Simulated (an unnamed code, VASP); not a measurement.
# Cross-check of GaN between VASP and the unnamed code

Aim: how closely do two programs agree when they are given the same cell, functional and k mesh? The cell comes out of the VASP series on this material, whose earlier steps may have relaxed, scaled or displaced it; both programs get it as it stands.

Program: the unnamed code. Level of theory: plane waves, with VASP 6.6.1 beside it; zone-centre phonons at LDA. Results are calculated unless marked as measured.

## 1. The starting structure

It takes space group Fm-3m (No. 225, cubic). Conventional cell: a = 4.270 Å, b = 4.270 Å, c = 4.270 Å, α = 90.00°, β = 90.00°, γ = 90.00°. Ga has 6 N at 2.14 Å nearest. Nearest to N lie 6 Ga at 2.14 Å. Farther neighbours and most contacts between anions are not listed.

## 2. The unnamed code: zone-centre phonons, LDA

The unnamed code runs on its default PAW (the set named soft_2) files.

Second derivatives magnify differences that forces hide, and they need a tight electronic threshold.

input.yaml reads:

```yaml
crystal:
  lattice:
    - [0.0, 2.135235, 2.135235]
    - [2.135235, 0.0, 2.135235]
    - [2.135235, 2.135235, 0.0]
  atoms:
    - { symbol: Ga, position: [0.0, 0.0, 0.0] }
    - { symbol: "N", position: [0.5, 0.5, 0.5] }
hamiltonian:
  xc: lda
  pseudopotentials: { kind: paw }
kpoints:
  mp_grid: { grid: [16, 16, 16] }
scf:
  occupations: { method: fixed }
phonons:
  method: dfpt
  qpoints: [[0, 0, 0]]
  dielectric: true
  rigid_motions: translations
```

The run is started by

```sh
> dft run input.yaml --threads 4 --pin off --max-ram 9216MiB --backend cpu --events-out ev --progress --plain --runs-dir out
```

Numbers of over 12 decimals in the logs are rounded to 6 here.

What it wrote:

```text
Engine: dft, aarch64-unknown-linux-gnu
Pseudopotentials: kind: paw
Pseudopotential: Ga, paw, valence charge 13, recommended cutoff 420 eV (normal), Ga.paw
Pseudopotential: N, paw, valence charge 5, recommended cutoff 420 eV (normal), N.paw
Functional definition: SPW92
  exchange = slater_x
  correlation = pw_c
Crystal: 2 atoms, lattice volume = 19.470 Å³
Basis set: ecut = 420 eV, 339 PW (Γ), exchange–correlation on 48×48×48 points (8 copies of the dense FFT grid, shifted against one another)
Bands: 13, of which v1, the nominal top of the filled ones, is band 9 counted from 1 (8 counted from 0)
Symmetry: 48 space group operations
k-points: 349 of 4096 (irreducible under 8 space group operations, time reversal used)
Non-local potential: Ga, projectors of the file, l = 0: 2, l = 1: 2, l = 2: 3, l = 3: 1
Non-local potential: N, projectors of the file, l = 0: 2, l = 1: 2, l = 2: 1
PAW form: soft (Blöchl's): semilocal exchange-correlation on the pseudo side does not see the compensation charge
PAW frozen core: Ga, regenerated for the run's functional, and the local potential with it (the file was generated under x = pbe(κ = 0.804, μ = 0.219515), c = pbe(β = 0.066725))
PAW frozen core: N, regenerated for the run's functional, and the local potential with it (the file was generated under x = pbe(κ = 0.804, μ = 0.219515), c = pbe(β = 0.066725))
PAW one-centre angular grid: Ga, 590 points (default); XC on 64 Gauss nodes
PAW one-centre angular grid: N, 110 points (default); XC on 64 Gauss nodes
Initial density: superposition of atomic densities (neutral atoms: chi_scale 0, normalization atom), corrected by the library's trained network
Initial wavefunctions: pseudopotential atomic-orbital guess
Functional: x = slater, c = lda
SCF iter   1: F=—  HF=-4081.169148 eV  |F-HF|=—  |Δ(HF+E_count)|=         —  Δρ=1.33e-2  dr2=3.31e-2  ethr=1.77e-3  ⟨swp⟩=4.1  Hψ=21052  notcnv=0  defer=444
preconditioner: auto → none  [insulator: Δε(μ)=0.027 eV  Ē_g=18.976 eV  n_scr=8 (ndim 8)  ℏωp=35.7 eV  f_vac=0.000  ε∞_Penn≈4.5]
SCF iter   2: F=—  HF=-4081.160655 eV  |F-HF|=—  |Δ(HF+E_count)|=   8.49e-3  Δρ=6.45e-3  dr2=5.49e-3  ethr=1.84e-4  ⟨swp⟩=2.3  Hψ=8928  notcnv=0  defer=694
SCF iter   3: F=—  HF=-4081.158956 eV  |F-HF|=—  |Δ(HF+E_count)|=   1.70e-3  Δρ=1.62e-3  dr2=2.32e-4  ethr=3.05e-5  ⟨swp⟩=2.0  Hψ=6323  notcnv=0  defer=695
SCF iter   4: F=—  HF=-4081.158872 eV  |F-HF|=—  |Δ(HF+E_count)|=   8.34e-5  Δρ=5.90e-4  dr2=2.20e-5  ethr=1.29e-6  ⟨swp⟩=2.2  Hψ=7413  notcnv=0  defer=535
SCF iter   5: F=—  HF=-4081.158860 eV  |F-HF|=—  |Δ(HF+E_count)|=   1.17e-5  Δρ=2.90e-5  dr2=5.75e-8  ethr=1.22e-7  ⟨swp⟩=2.1  Hψ=7317  notcnv=0  defer=9
SCF iter   6: F=—  HF=-4081.158860 eV  |F-HF|=—  |Δ(HF+E_count)|=   9.36e-7  Δρ=4.69e-6  dr2=2.63e-9  ethr=3.19e-10  ⟨swp⟩=2.3  Hψ=7524  notcnv=0
SCF iter   7: F=-4081.158860 eV  HF=-4081.158860 eV  |F-HF|=1.14e-11  |Δ(HF+E_count)|=  4.86e-10  Δρ=6.77e-7  dr2=2.67e-11  ethr=1.00e-12  ⟨swp⟩=4.5  Hψ=24554  notcnv=0
SCF 1 converged in 7 iterations: F = -4081.158860 eV  dr2 = 2.67e-11
  greatest PAW one-centre occupation: 0.997 electrons in one spin orbital (limit 2), on the Ga atom at site 0 (counted from 0), in its partial waves of l = 2
NSCF: frozen V_eff on 349 k-points
NSCF: frozen V_eff on 349 k-points
[...]
DFPT response loops at Γ: preconditioner auto → none (the input reference at scf.mixing.eps_inf says where Resta's filter doesn't serve); β = 0.50; Broyden in place of MSR1
── the response to a field inside a basis, on 16×16×16 k-points: an SCF that follows is theirs, and a resumed run solves both again ──
Bands: 10, of which v1, the nominal top of the filled ones, is band 9 counted from 1 (8 counted from 0)
k-points: 408 of 4096 (irreducible under 12 space group operations)
Initial density: handed on by an earlier stage of this run
Initial wavefunctions: pseudopotential atomic-orbital guess (no wavefunctions were taken with the density)
Eigensolver: Dense (408 Hₖ)
SCF iter   1: F=—  HF=-4081.163636 eV  |F-HF|=—  |Δ(HF+E_count)|=         —  Δρ=8.28e-4  dr2=2.30e-5  ethr=1.00e-1
preconditioner: auto → none  [insulator: Δε(μ)=0.308 eV  Ē_g=14.932 eV  n_scr=8 (ndim 8)  ℏωp=35.7 eV  f_vac=0.000  ε∞_Penn≈6.7]
SCF iter   2: F=—  HF=-4081.163633 eV  |F-HF|=—  |Δ(HF+E_count)|=   2.60e-6  Δρ=4.34e-4  dr2=1.04e-5  ethr=1.28e-7
SCF iter   3: F=—  HF=-4081.163635 eV  |F-HF|=—  |Δ(HF+E_count)|=   2.12e-6  Δρ=1.90e-4  dr2=5.39e-6  ethr=5.78e-8
SCF iter   4: F=-4081.163633 eV  HF=-4081.163633 eV  |F-HF|=4.97e-9  |Δ(HF+E_count)|=   2.03e-6  Δρ=2.12e-5  dr2=2.88e-8  ethr=3.00e-8
SCF 1 converged in 4 iterations: F = -4081.163633 eV  dr2 = 2.88e-8
DFPT response loops at Γ: mixed as the last ones told, above
SCF converged after 7 iterations
Free energy (F): -4081.158860 eV
Harris-Foulkes:  -4081.158860 eV  (|F-HF|=1.14e-11)
Internal energy: -4081.158860 eV  (E = F + TS)
E sigma→0 (E₀):  -4081.158860 eV
Fermi energy:    12.284779 eV
--- Per-component energies (eV) ---
  E_band       = 31.440145
  E_kinetic    = 246.411066
  E_local      = -1696.206588  (includes V_loc(G=0)·N_el)
  E_nonlocal   = 479.826406
  E_hartree    = 790.921611
  E_xc         = -127.212332
  E_vxc        = -133.554491  (∫ρ·V_xc dr)
  E_paw        = -2038.270484  (= ΣΔE_a)
  E_vpaw       = -446.879107  (= ΣTr[D̂ρ^β])
  E_aug_tail   = -0.000182  (compensation charges beyond the density's cutoff)
  E_ewald      = -1738.436881
  E_core_change = 1.808524  (= ΣΔE_core)
  E_smearing   = -0.000000  (= −TS)
  E_closure    = -0.000000  (closes the sum)
  Σ components = -4081.158860   (vs F -4081.158860, Δ=0.00e0)
--- Band table (eV; the first three rows and the last of 349) ---
  k-point 0: bands = [... 5 lower, -1.7802, 11.7895, 11.7895, 11.7895, 14.2076, 26.6715, 26.6715, 26.6715]
  k-point 1: bands = [... 5 lower, -1.7855, 11.2289, 11.7959, 11.7959, 14.6824, 25.2365, 26.2479, 26.2479]
  k-point 2: bands = [... 5 lower, -1.7938, 10.1108, 11.8197, 11.8197, 15.5368, 23.6501, 25.2815, 25.2815]
  k-point 348: bands = [... 5 lower, 1.1321, 7.0740, 7.0740, 7.6237, 17.0044, 21.7266, 22.3097, 22.3097]
--- Phonons (Γ-DFPT): 2 representative perturbations + reference, on 349 of 4096 k-points (Σ response iterations 8) ---
  k mesh reduced under 8 symmetry operations, with k and −k counted as one. Each operation leaves every solved perturbation unchanged. A smaller set is not considered because the run solves the response to a homogeneous field
  ASR residual: 2.095e-4 → 0.000e0 eV/Å²; symmetrization residual: 4.246e-6 eV/Å²
  ASR residual per site (eV/Å²): 1.52e-4 2.10e-4
  Γ frequencies (cm⁻¹): 0.00 0.00 0.00 153.95 153.95 153.95
  ε∞ (high-frequency dielectric tensor):
        8.727874     0.000000     0.000000
        0.000000     8.727874    -0.000000
        0.000000    -0.000000     8.727874
  ε⁰ (static dielectric tensor: ions relaxed, cell fixed):
      130.638872     0.000000    -0.000000
        0.000000   130.638872    -0.000000
       -0.000000    -0.000000   130.638872
  ε⁰ − ε∞ (ionic part):
      121.910997     0.000000    -0.000000
        0.000000   121.910997    -0.000000
       -0.000000    -0.000000   121.910997
  softest optical mode at Γ: 153.95 cm⁻¹; the repairs (sum rule, projections) moved no ω² at Γ by more than (2.14 cm⁻¹)²
  Born effective charges Z* (e; rows j = field, columns β = displacement):
    site 0:
         3.65172    0.00000   -0.00000
         0.00000    3.65172    0.00000
        -0.00000    0.00000    3.65172
    site 1:
        -3.65172   -0.00000    0.00000
        -0.00000   -3.65172   -0.00000
         0.00000   -0.00000   -3.65172
  Z* charge neutrality: 1.592e-3 e pre-enforcement
  solved inside a basis spanned on kpoints, on 16×16×16 k-points, its susceptibility summed on 20×20×20: ε∞ is read to err by 2.4e-2, Z* by 1.5e-2 e (field_mesh: kpoints solves on kpoints); Z* is corrected for what the basis lacks
  optical modes at Γ without the LO–TO term, one row a degenerate level:
      ω (cm⁻¹)  modes    IR ((D/Å)²/amu)
        153.95      3            79.1296
  optical modes at Γ + LO–TO along q̂ = [1.0000, 0.0000, 0.0000]:
      ω (cm⁻¹)  modes    IR ((D/Å)²/amu)
        153.95      2            52.7530
        595.61      1            26.3765
  optical modes at Γ + LO–TO along q̂ = [0.0000, 1.0000, 0.0000]:
      ω (cm⁻¹)  modes    IR ((D/Å)²/amu)
        153.95      2            52.7530
        595.61      1            26.3765
  optical modes at Γ + LO–TO along q̂ = [0.0000, 0.0000, 1.0000]:
      ω (cm⁻¹)  modes    IR ((D/Å)²/amu)
        153.95      2            52.7530
        595.61      1            26.3765
--- Phonons (arbitrary-q DFPT): 1 explicit q-point ---
  q = [0, 0, 0] (of the zone-centre solve; hermiticity 8.35e-6, symmetrization 5.87e-13): -0.00 0.00 0.00 153.95 153.95 153.95
  sum rule: each row above includes the acoustic sum rule's correction from the zone centre's row sums; it moved no ω² by more than (2.02 cm⁻¹)²
```

The job ended after 76 s (4 threads of Arm Neoverse N1, shared host; peak memory 0.94 GiB).

[end of part 1 of 2]

[Lines on the potential files, build, host, timing and source positions are cut from VASP's logs without a mark.]

[Logs are printed without paths, hosts, clocks, repeated set-up lines and the standing remarks that a program may print on its own settings, such as how far it seeks lower states.]

[Hosts, paths, dates, database ids (printed as entryN), source tags and the programs' standing remarks are cut or masked in the printed files.]
